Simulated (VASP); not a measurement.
## InPd: pressure against volume scale, fitted and tested on a withheld row

System: InPd, 1 In and 1 Pd in the cell, space group Pm-3m. From the study “A VASP study of InPd (r2SCAN + rVV10): structure first, properties next”.

Method: r2SCAN with rVV10; plane waves and PAW (In_d, Pd) (VASP 6.6.1). Settings shared by all rows: PAW datasets (In_d, Pd), PAW release PBE 64, 6×6×6 k-mesh, ENCUT 400 eV, ISMEAR 1, SIGMA 0.2 eV. Spin-orbit coupling is left out, and with elements this heavy it would split and shift bands near the Fermi level. The k-sampling is coarse for a metal, so the Fermi level, pressures and the shape of the cell carry errors. With an odd electron count and no spin the cell is a metal by construction. No search among competing phases was made, and a listed structure need not be the one stable at ambient conditions. All values are for a static lattice at zero temperature.

Computed values, one withheld:

| volume scale | pressure (GPa) |
| --- | --- |
| 0.94 | 10.09 |
| 0.96 | 6.17 |
| 0.98 | 2.77 |
| 1 | -0.05 |
| 1.02 | -2.77 |
| 1.04 | ? |
| 1.06 | -7.02 |

What pressure should the row at volume scale = 1.04 hold? Fit a suitable law to the other rows.

**Law.** The bulk modulus is B = −dP/d ln V, and it changes with volume, so the pressure is fitted as a parabola in u = ln(V/1). In symbols, P = c0 + c1 u + c2 u², with pressure in GPa.

**Fit.** Least squares on 6 rows gives c0 = -0.15031, c1 = -140.409 and c2 = 391.881.

| volume scale | u | computed | fit | computed − fit |
| --- | --- | --- | --- | --- |
| 0.94 | -0.061875 | 10.09 | 10.038 | 0.052 |
| 0.96 | -0.040822 | 6.17 | 6.235 | -0.065 |
| 0.98 | -0.020203 | 2.77 | 2.846 | -0.076 |
| 1 | 0 | -0.05 | -0.150 | 0.100 |
| 1.02 | 0.019803 | -2.77 | -2.777 | 0.007 |
| 1.06 | 0.058269 | -7.02 | -7.001 | -0.019 |

At V = 1, where u = 0, the slope gives B = −dP/d ln V = 140 GPa. The fit crosses zero pressure at u = -0.00107, V = 0.9989.

**Prediction.** At volume scale = 1.04, u = 0.039221, so the law predicts -5.054 GPa. The computed value is -5.05 GPa, within one unit of its last digit of the prediction. The row lies between fitted rows, so this is an interpolation. The miss is of the size of the rounding of the printed values.

Measured cost of this study's runs, whether or not they are used above (VASP, SCF, r2SCAN+rVV10, InPd, 2 atoms, k-mesh 6×6×6, cutoff 400 eV): 7 runs, 36 to 47 s each, on 2 MPI ranks of Intel Xeon Platinum 8259CL at 2.50GHz (Skylake/Cascade Lake), shared host.

[Hosts, paths, dates, database ids (printed as entryN), source tags and the programs' standing remarks are cut or masked in the printed files.]

[A measured line is paired with the nearest computed mode of its activity, which favours agreement.]

[In band tables of VASP the shares of atoms and orbitals are scaled to a sum of 1 inside the atoms' spheres.]
